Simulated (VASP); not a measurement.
# Si16CO in VASP: a series of runs

Si16CO is run at these levels: PBE+D3(BJ); tasks: single point.

Program: VASP 6.6.1. These are calculated values, not measurements. Logs are shortened: lines on timing, memory, paths and dates and some standing lists are left out, and cuts for length are marked.

## (1) The cell of the first run

The cell holds a slab with vacuum, 18 atoms: a = 7.631 Å, b = 6.313 Å, c = 23.382 Å, α = 90.00°, β = 90.00°, γ = 90.00°.

## (2) Single point, PBE+D3(BJ)

INCAR reads:

```
SYSTEM = Si16CO
ALGO = Normal ; DIPOL = 0.5 0.5 0.292
EDIFF = 1E-6 ; ENCUT = 520
GGA = PE ; GGA_COMPAT = .FALSE.
IDIPOL = 3 ; ISIF = 2
ISMEAR = 0 ; IVDW = 12
LASPH = .TRUE. ; LCHARG = .FALSE.
LDIPOL = .TRUE. ; LREAL = .FALSE.
LWAVE = .FALSE. ; NBANDS = 52
NELM = 120 ; NELMDL = -8
PREC = Accurate ; SIGMA = 0.05
```

KPOINTS reads:

```
k-points
0
G
  4 4 1
  0 0 0
```

POSCAR reads:

```
Si16CO
1.0
    7.6310340394      0.0000000000      0.0000000000
    0.0000000000      6.3129357895      0.0000000000
    0.0000000000      0.0000000000     23.3818711397
Si O C
16 1 1
Direct
    0.0000000000      0.9369021388      0.1710727074
    0.5000000000      0.9369021388      0.1710727074
    0.0000000000      0.5630978612      0.1710727074
    0.5000000000      0.5630978612      0.1710727074
    0.2500000000      0.4369021388      0.2181794972
    0.7500000000      0.4369021388      0.2181794972
    0.2500000000      0.0630978612      0.2181794972
    0.7500000000      0.0630978612      0.2181794972
    0.2500000000      0.9332664454      0.3129675409
    0.7500000000      0.9332664454      0.3129675409
    0.2500000000      0.5667335546      0.3129675409
    0.7500000000      0.5667335546      0.3129675409
    0.0000000000      0.4266292815      0.3520621207
    0.5000000000      0.4266292815      0.3520621207
    0.0000000000      0.0733707185      0.3520621207
    0.5000000000      0.0733707185      0.3520621207
    0.0000000000      0.4266292815      0.4974739220
    0.0000000000      0.4266292815      0.5466573254
```

Potentials or basis: VASP PAW PBE potentials, release 64 (Si, O, C).

On the command line:

```console
> cat potpaw_PBE.64/Si/POTCAR potpaw_PBE.64/O/POTCAR potpaw_PBE.64/C/POTCAR > POTCAR
> mpirun -np 1 vasp_std > vasp.out
```

OUTCAR:

```text
SYSTEM = Si16CO
   EDIFF = 1E-6
   ENCUT = 520
   GGA = PE
   ISIF = 2
   ISMEAR = 0
   IVDW = 12
   LASPH = .TRUE.
   LREAL = .FALSE.
   NELM = 120
   NELMDL = -8
   PREC = Accurate
 IVDW          = 12

 ion  position               nearest neighbor table
   1  0.000  0.937  0.171-   7 2.34   8 2.34   3 2.36
   2  0.500  0.937  0.171-   7 2.34   8 2.34   4 2.36
   3  0.000  0.563  0.171-   5 2.34   6 2.34   1 2.36
   4  0.500  0.563  0.171-   5 2.34   6 2.34   2 2.36
   5  0.250  0.437  0.218-   3 2.34   4 2.34   7 2.36  11 2.36
   6  0.750  0.437  0.218-   3 2.34   4 2.34   8 2.36  12 2.36
   7  0.250  0.063  0.218-   1 2.34   2 2.34   5 2.36   9 2.36
   8  0.750  0.063  0.218-   1 2.34   2 2.34   6 2.36  10 2.36
   9  0.250  0.933  0.313-  15 2.29  16 2.29  11 2.31   7 2.36
  10  0.750  0.933  0.313-  15 2.29  16 2.29  12 2.31   8 2.36
  11  0.250  0.567  0.313-  13 2.29  14 2.29   9 2.31   5 2.36
  12  0.750  0.567  0.313-  13 2.29  14 2.29  10 2.31   6 2.36
  13  0.000  0.427  0.352-  15 2.23  12 2.29  11 2.29
  14  0.500  0.427  0.352-  16 2.23  12 2.29  11 2.29
  15  0.000  0.073  0.352-  13 2.23  10 2.29   9 2.29
  16  0.500  0.073  0.352-  14 2.23  10 2.29   9 2.29
  17  0.000  0.427  0.497-  18 1.15
  18  0.000  0.427  0.547-  17 1.15

  LATTYP: Found a simple orthorhombic cell.
 ALAT       =     6.3129357895
 B/A-ratio  =     1.2087932293
 C/A-ratio  =     3.7038030988

  Lattice vectors:

 A1 = (   0.0000000000,  -6.3129357895,   0.0000000000)
 A2 = (   7.6310340394,   0.0000000000,   0.0000000000)
 A3 = (   0.0000000000,   0.0000000000,  23.3818711397)

Analysis of symmetry for initial positions (statically):
=====================================================================
 Subroutine PRICEL returns:
 Original cell was already a primitive cell.

 Routine SETGRP: Setting up the symmetry group for a
 simple orthorhombic supercell.

 Subroutine GETGRP returns: Found  2 space group operations
 (whereof  2 operations were pure point group operations)
 out of a pool of  8 trial point group operations.

The static configuration has the point symmetry C_1h.

Analysis of symmetry for dynamics (positions and initial velocities):
=====================================================================
 Subroutine PRICEL returns:
 Original cell was already a primitive cell.

 Routine SETGRP: Setting up the symmetry group for a
 simple orthorhombic supercell.

 Subroutine GETGRP returns: Found  2 space group operations
 (whereof  2 operations were pure point group operations)
 out of a pool of  8 trial point group operations.

The dynamic configuration has the point symmetry C_1h.

 Subroutine INISYM returns: Found  2 space group operations
 (whereof  2 operations are pure point group operations),
 and found     1 'primitive' translations

----------------------------------------------------------------------------------------

                                     Primitive cell

  volume of cell :    1126.4036

  direct lattice vectors                    reciprocal lattice vectors
     7.631034039  0.000000000  0.000000000     0.131043840  0.000000000  0.000000000
     0.000000000  6.312935790  0.000000000     0.000000000  0.158404906  0.000000000
     0.000000000  0.000000000 23.381871140     0.000000000  0.000000000  0.042768177

  length of vectors
     7.631034039  6.312935790 23.381871140     0.131043840  0.158404906  0.042768177

  position of ions in fractional coordinates (direct lattice)
     0.000000000  0.936902139  0.171072707
     0.500000000  0.936902139  0.171072707
     0.000000000  0.563097861  0.171072707
     0.500000000  0.563097861  0.171072707
     0.250000000  0.436902139  0.218179497
     0.750000000  0.436902139  0.218179497
[... 10 lines left out ...]
     0.000000000  0.426629281  0.497473922
     0.000000000  0.426629281  0.546657325

  ion indices of the primitive-cell ions
   primitive index   ion index
                 1           1
                 2           2
                 3           3
                 4           4
                 5           5
                 6           6
[... 10 lines left out ...]
                17          17
                18          18

----------------------------------------------------------------------------------------

 KPOINTS: k-points

Automatic generation of k-mesh.
 Grid dimensions read from file:
 generate k-points for:    4    4    1

 Generating k-lattice:

  Cartesian coordinates                     Fractional coordinates (reciprocal lattice)
     0.032760960  0.000000000  0.000000000     0.250000000  0.000000000  0.000000000
     0.000000000  0.039601226  0.000000000     0.000000000  0.250000000  0.000000000
     0.000000000  0.000000000  0.042768177     0.000000000  0.000000000  1.000000000

  Length of vectors
     0.032760960  0.039601226  0.042768177

  Shift w.r.t. Gamma in fractional coordinates (k-lattice)
     0.000000000  0.000000000  0.000000000

[... 67 lines left out ...]
  energy-cutoff  :      520.00
  volume of cell :     1126.40
 maximum number of plane-waves:     30368
 NGX is ok and might be reduce to    60
   NGX = 29   NGY = 23   NGZ = 87

 dipolmoment           0.000000      0.000000      0.000062 electrons x Angstroem

 number of electron      74.0000004 magnetization

 dipolmoment           0.000000      0.000000     -0.032676 electrons x Angstroem

 Free energy of the ion-electron system (eV)
  ---------------------------------------------------
  ext. energy  EPLUGINS =         0.00000000
  ---------------------------------------------------
  free energy    TOTEN  =       -93.52219607 eV

  energy without entropy =      -93.51742566  energy(sigma->0) =      -93.51981086

 E-fermi :  -1.5125     XC(G=0):  -3.6621

 val. band max:       -1.5633106669   @ k =   0.0000   0.2500   0.0000
 cond. band min:      -1.4655258937   @ k =   0.2500   0.5000   0.0000
 fundamental gap:      0.0977847732
 Fermi energy:        -1.5124739653

 k-point     1 :       0.0000    0.0000    0.0000
  band No.  band energies     occupation
      1     -26.2451      2.00000
      2     -13.1737      2.00000
      3     -11.8594      2.00000
      4     -11.4808      2.00000
      5     -11.1971      2.00000
      6     -10.8050      2.00000
[... 41 lines left out ...]
     48       1.5318      0.00000
     49       1.5458      0.00000

 k-point     2 :       0.2500    0.0000    0.0000
  band No.  band energies     occupation
      1     -26.2451      2.00000
      2     -13.0366      2.00000
      3     -12.0073      2.00000
      4     -11.7206      2.00000
      5     -11.1934      2.00000
      6     -10.6650      2.00000
[... 41 lines left out ...]
     48       1.3041      0.00000
     49       1.4010      0.00000

 k-point     3 :       0.5000    0.0000    0.0000
  band No.  band energies     occupation
      1     -26.2451      2.00000
      2     -12.6348      2.00000
      3     -12.6328      2.00000
      4     -11.3309      2.00000
      5     -11.3062      2.00000
      6     -11.1680      2.00000
[... 41 lines left out ...]
     48       2.0934      0.00000
     49       2.0939      0.00000

 k-point     4 :       0.0000    0.2500    0.0000
  band No.  band energies     occupation
      1     -26.2451      2.00000
      2     -12.9712      2.00000
      3     -11.6660      2.00000
      4     -11.4766      2.00000
      5     -11.2956      2.00000
      6     -11.1913      2.00000
[... 197 lines left out ...]
     48       0.7122      0.00000
     49       0.7189      0.00000

 k-point     8 :       0.2500    0.5000    0.0000
  band No.  band energies     occupation
      1     -26.2451      2.00000
      2     -12.2777      2.00000
      3     -12.2072      2.00000
      4     -11.2704      2.00000
      5     -11.2439      2.00000
      6     -11.1822      2.00000
[... 41 lines left out ...]
     48       1.1619      0.00000
     49       1.2204      0.00000

 k-point     9 :       0.5000    0.5000    0.0000
  band No.  band energies     occupation
      1     -26.2451      2.00000
      2     -11.8794      2.00000
      3     -11.8732      2.00000
      4     -11.8205      2.00000
      5     -11.8199      2.00000
      6     -11.1947      2.00000
[... 41 lines left out ...]
     48       1.8406      0.00000
     49       1.8603      0.00000
 [bands above 49 left out]

------------------------ aborting loop because EDIFF is reached ----------------------------------------

 vacuum level on the upper side and lower side of the slab       (xc-potential included)        -0.170        -0.056

 Edisp (eV)   -4.25774

 E8    (eV) :    -1.8359

  FORCE on cell =-STRESS in cart. coord.  units (eV):
  Direction    XX          YY          ZZ          XY          YZ          ZX
  --------------------------------------------------------------------------------------
  -------------------------------------------------------------------------------------
  Total       3.62893    -2.05583    -3.89913     0.00000     0.06510     0.00000
  in kB       5.16174    -2.92418    -5.54606     0.00000     0.09260     0.00000
  external pressure =       -1.10 kB  Pullay stress =        0.00 kB

 VOLUME and BASIS-vectors are now :
 -----------------------------------------------------------------------------
  energy-cutoff  :      520.00
  volume of cell :     1126.40
      direct lattice vectors                 reciprocal lattice vectors
     7.631034039  0.000000000  0.000000000     0.131043840  0.000000000  0.000000000
     0.000000000  6.312935790  0.000000000     0.000000000  0.158404906  0.000000000
     0.000000000  0.000000000 23.381871140     0.000000000  0.000000000  0.042768177

 POSITION                                       TOTAL-FORCE (eV/Angst)
 -----------------------------------------------------------------------------------
      0.00000      5.91460      4.00000         0.000000     -0.772539      0.625913
      3.81552      5.91460      4.00000         0.000000     -0.777040      0.636584
      0.00000      3.55480      4.00000         0.000000      0.774517      0.625568
      3.81552      3.55480      4.00000         0.000000      0.772135      0.615335
      1.90776      2.75814      5.10144        -0.005015      0.010801     -0.587266
      5.72328      2.75814      5.10144         0.005015      0.010801     -0.587266
[... 10 lines left out ...]
      0.00000      2.69328     11.63187         0.000000      0.023484      0.780485
      0.00000      2.69328     12.78187         0.000000     -0.005429     -0.715219
 -----------------------------------------------------------------------------------
    total drift:                               -0.000000      0.000014     -0.000840

  FREE ENERGIE OF THE ION-ELECTRON SYSTEM (eV)
  ---------------------------------------------------
  free  energy   TOTEN  =       -97.7799405081 eV

  energy  without entropy=      -97.7751700969  energy(sigma->0) =      -97.77755530

 vacuum level on the upper side and lower side of the slab         3.004         3.125
```

Run time: 32 min. Hardware: 1 thread of Oxide Virtual Turin-like, shared host; peak memory 1.2 GiB.

Results:

| Quantity | Value |
| --- | --- |
| Free energy | -97.7799 eV |
| Largest force | 1.005 eV/Å |
| Band gap on the k mesh | zero (bands 37 and 38 overlap by 0.36 eV) |
| Dispersion energy per atom | -0.237 eV |

Forces on the atoms (eV/Å):
```
Si   0.000 -0.773  0.626
Si   0.000 -0.777  0.637
Si   0.000  0.775  0.626
Si   0.000  0.772  0.615
Si  -0.005  0.011 -0.587
Si   0.005  0.011 -0.587
Si   0.003 -0.015 -0.592
Si  -0.003 -0.015 -0.592
Si  -0.008  0.007 -0.008
Si   0.008  0.007 -0.008
Si   0.000  0.008  0.004
Si   0.000  0.008  0.004
Si   0.000 -0.081 -0.141
Si   0.000 -0.066 -0.016
Si   0.000  0.043 -0.015
Si   0.000  0.065 -0.029
O    0.000  0.023  0.780
C    0.000 -0.005 -0.715
```

## (3) Single point, PBE+D3(BJ)

INCAR reads:

```
PREC = Accurate
ENCUT = 520
EDIFF = 1E-6
ISMEAR = 0
SIGMA = 0.05
LREAL = F
LASPH = T
NELM = 120
ALGO = Normal
ISIF = 2
LWAVE = F
LCHARG = F
LDIPOL = T
IDIPOL = 3
DIPOL = 0.5 0.5 0.292
GGA = PE
IVDW = 12
NBANDS = 52
GGA_COMPAT = F
NELMDL = -8
```

KPOINTS reads:

```
Automatic mesh
0
Gamma
  4 4 1
```

Edit POSCAR of step 2 so:

```diff
@@ -24,3 +24,3 @@
     0.5000000000      0.0733707185      0.3520621207
-    0.0000000000      0.4266292815      0.4974739220
-    0.0000000000      0.4266292815      0.5466573254
+    0.0000000000      0.9266292815      0.4974739220
+    0.0000000000      0.9266292815      0.5466573254
```

Potentials or basis: VASP PAW PBE potentials, release 64 (Si, O, C).

On the command line:

```console
> cat potpaw_PBE.64/Si/POTCAR potpaw_PBE.64/O/POTCAR potpaw_PBE.64/C/POTCAR > POTCAR
> mpirun -np 1 vasp_std > vasp.out
```

It took 33 min on 1 thread of Oxide Virtual Turin-like, shared host; peak memory 1.2 GiB.

It converged, with:

| Quantity | Value |
| --- | --- |
| Free energy | -97.7987 eV |
| Largest force | 1.008 eV/Å |
| Band gap on the k mesh | zero (bands 37 and 38 overlap by 0.35 eV) |
| Dispersion energy per atom | -0.236 eV |

Forces in eV/Å, atoms in the order of the input:
```
Si   0.000 -0.776  0.625
Si   0.000 -0.778  0.620
Si   0.000  0.775  0.625
Si   0.000  0.781  0.636
Si   0.001  0.015 -0.591
Si  -0.001  0.015 -0.591
Si  -0.006 -0.012 -0.586
Si   0.006 -0.012 -0.586
Si   0.000 -0.007  0.004
Si   0.000 -0.007  0.004
Si  -0.003 -0.004 -0.005
Si   0.003 -0.004 -0.005
Si   0.000 -0.064 -0.008
Si   0.000 -0.066 -0.029
Si   0.000  0.098 -0.102
Si   0.000  0.066 -0.019
O    0.000 -0.026  0.731
C    0.000  0.006 -0.725
```

Levels at points of the mesh, in eV from the Fermi level:
```csv
k point,band 33,band 34,band 35,band 36,band 37,band 38,band 39,band 40,band 41,band 42
"(0.00, 0.00, 0.00)",-1.04,-0.90,-0.60,-0.10,-0.07,0.06,0.28,1.20,1.47,1.70
"(0.50, 0.00, 0.00)",-1.63,-1.18,-1.16,-0.12,-0.10,0.73,0.74,1.36,1.37,1.90
"(0.00, 0.50, 0.00)",-1.08,-1.03,-0.98,-0.97,-0.52,0.23,0.45,0.74,0.98,1.67
"(0.50, 0.50, 0.00)",-1.90,-0.66,-0.65,-0.46,-0.46,0.28,0.28,0.52,0.55,2.21
```

## (4) Single point, PBE+D3(BJ)

INCAR reads:

```
ALGO     = Normal         # electronic algorithm
DIPOL    = 0.5 0.5 0.292
EDIFF    = 1E-6           # SCF threshold, eV
ENCUT    = 520            # plane-wave cutoff, eV
GGA      = PE             # functional
GGA_COMPAT= False        
IDIPOL   = 3            
ISIF     = 2              # what is computed and relaxed
ISMEAR   = 0              # smearing method
IVDW     = 12             # dispersion correction
LASPH    = True           # aspherical terms in the spheres
LCHARG   = False          # write CHGCAR
LDIPOL   = True         
LREAL    = False          # projectors in reciprocal space
LWAVE    = False          # write WAVECAR
NBANDS   = 52             # bands
NELM     = 120            # most SCF steps
NELMDL   = -8           
PREC     = Accurate       # precision mode
SIGMA    = 0.05           # smearing width, eV
```

KPOINTS reads:

```
k-points
0
Gamma
  4 4 1
```

Edit POSCAR of step 3 so:

```diff
@@ -24,3 +24,3 @@
     0.5000000000      0.0733707185      0.3520621207
-    0.0000000000      0.9266292815      0.4974739220
-    0.0000000000      0.9266292815      0.5466573254
+    0.2500000000      0.4266292815      0.4974739220
+    0.2500000000      0.4266292815      0.5466573254
```

On the command line:

```console
> cat potpaw_PBE.64/Si/POTCAR potpaw_PBE.64/O/POTCAR potpaw_PBE.64/C/POTCAR > POTCAR
> mpirun -np 1 vasp_std > vasp.out
```

Run time: 24 min. Hardware: 1 thread of Oxide Virtual Turin-like, shared host; peak memory 1.1 GiB.

It converged, with:

| Item | Value |
| --- | --- |
| Free energy | -97.8109 eV |
| Largest force | 0.999 eV/Å |
| Band gap on the k mesh | zero (bands 37 and 38 overlap by 0.36 eV) |
| Dispersion energy per atom | -0.237 eV |

Forces in eV/Å, atoms in the order of the input:
```
Si   0.002 -0.776  0.629
Si  -0.002 -0.776  0.629
Si  -0.001  0.776  0.624
Si   0.001  0.776  0.624
Si   0.000  0.013 -0.586
Si   0.000  0.014 -0.588
Si   0.000 -0.015 -0.591
Si   0.000 -0.013 -0.592
Si   0.000 -0.001 -0.005
Si   0.000  0.001 -0.003
Si   0.000  0.006  0.006
Si   0.000  0.001 -0.004
Si  -0.002 -0.068 -0.037
Si   0.002 -0.068 -0.037
Si  -0.002  0.065 -0.022
Si   0.002  0.065 -0.022
O    0.000  0.004  0.708
C    0.000 -0.002 -0.734
```

Levels at points of the mesh, in eV from the Fermi level:
```tsv
k point	band 33	band 34	band 35	band 36	band 37	band 38	band 39	band 40	band 41	band 42
(0.00, 0.00, 0.00)	-1.03	-0.90	-0.60	-0.10	-0.07	0.06	0.29	1.20	1.46	1.71
(0.50, 0.00, 0.00)	-1.63	-1.18	-1.17	-0.11	-0.11	0.73	0.74	1.36	1.36	1.90
(0.00, 0.50, 0.00)	-1.08	-1.03	-0.98	-0.97	-0.53	0.23	0.44	0.74	0.98	1.68
(0.50, 0.50, 0.00)	-1.90	-0.66	-0.65	-0.46	-0.46	0.28	0.28	0.52	0.53	2.26
```

## (5) The runs side by side

| cell | gap on the mesh (eV) | largest force (eV/Å) |
| --- | --- | --- |
| as given, atomic positions A | none | 1.00 |
| as given, atomic positions B | none | 1.01 |
| as given, atomic positions C | none | 1.00 |

Alike in all rows: task single point; level PBE+D3(BJ); potentials or basis VASP PAW PBE potentials, release 64 (Si, O, C); no spin polarisation; k mesh 4 × 4 × 1; cutoff (eV) 520; smearing gaussian 0.05 eV.

Absolute energies hang on the potentials; compare differences alone.

The gap in the log of VASP goes by the Fermi energy; the results here count the filled bands.